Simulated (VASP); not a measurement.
Wanted: the native input for a VASP 6.6.1 run.

* Task: single point
* Functional: PBE
* Potentials or basis: VASP PAW PBE potentials, release 64 (Si)
* Cutoff: 520 eV
* k mesh: 4 × 4 × 4
* Occupations: gaussian, width 0.05 eV
* Spin: no spin polarisation
* Dipole correction: no
* Further INCAR settings: LREAL = Auto; ALGO = Normal; EDIFF = 1e-07; NBANDS = 43

The structure of Si (a cell with a defect) lies in POSCAR:

```
Si
1.0
    0.0000000000      0.0000000000      7.7220519843
    0.0000000000     -6.6915283344      3.8610259921
    6.6915283344      0.0000000000      3.8610259921
Si
15
Direct
    0.4559742071      0.8537811885      0.1462188115
    0.2524796169      0.3228362748      0.6771637252
    0.7475203831      0.3159924683      0.6840075317
    0.2940257895      0.6462187945      0.3537812055
    0.8750000033      0.7500000067      0.2499999933
    0.4975203984      0.1771637123      0.8228362877
    1.0024796016      0.1840075530      0.8159924470
    0.9069592154      0.3364570820      0.3327791635
    0.4483468588      0.2992649687      0.3208866373
    0.1738045423      0.8327791774      0.8364570639
    0.6815015389      0.8208866173      0.7992649788
    0.5761954609      0.6672208365      0.6635429180
    0.0684984648      0.6791133627      0.7007350313
    0.8430407837      0.1635429361      0.1672208226
    0.3016531351      0.2007350212      0.1791133827
```

The input as run:

INCAR

```
SYSTEM = Si
ALGO     = Normal         ! electronic algorithm
EDIFF    = 1E-7           ! SCF threshold, eV
ENCUT    = 520            ! plane-wave cutoff, eV
GGA      = PE             ! functional
ISIF     = 2              ! what is computed and relaxed
ISMEAR   = 0              ! smearing method
LASPH    = .True.         ! aspherical terms in the spheres
LCHARG   = .False.        ! write CHGCAR
LREAL    = Auto         
LWAVE    = .False.        ! write WAVECAR
NBANDS   = 43             ! bands
NELM     = 100            ! most SCF steps
PREC     = Accurate       ! precision mode
SIGMA    = 0.05           ! smearing width, eV
```

KPOINTS

```
k-points
0
Gamma
  4 4 4
  0 0 0
```

Potentials or basis: VASP PAW PBE potentials, release 64 (Si).

Launch:

```console
$ cat potpaw_PBE.64/Si/POTCAR > POTCAR
$ mpirun -np 1 vasp_std > vasp.out
```

It gave:

```yaml
Pressure: -2.6 GPa
Largest_force: 1.002 eV/Å
Band_gap_on_the_k_mesh: zero (band 30 reaches 5.06 eV, above the bottom of band 31 at 4.12 eV)
```

Wall time 11 min on 1 thread of AMD EPYC 9R45 (Zen 5), with other jobs on the host, peak memory 0.52 GiB.
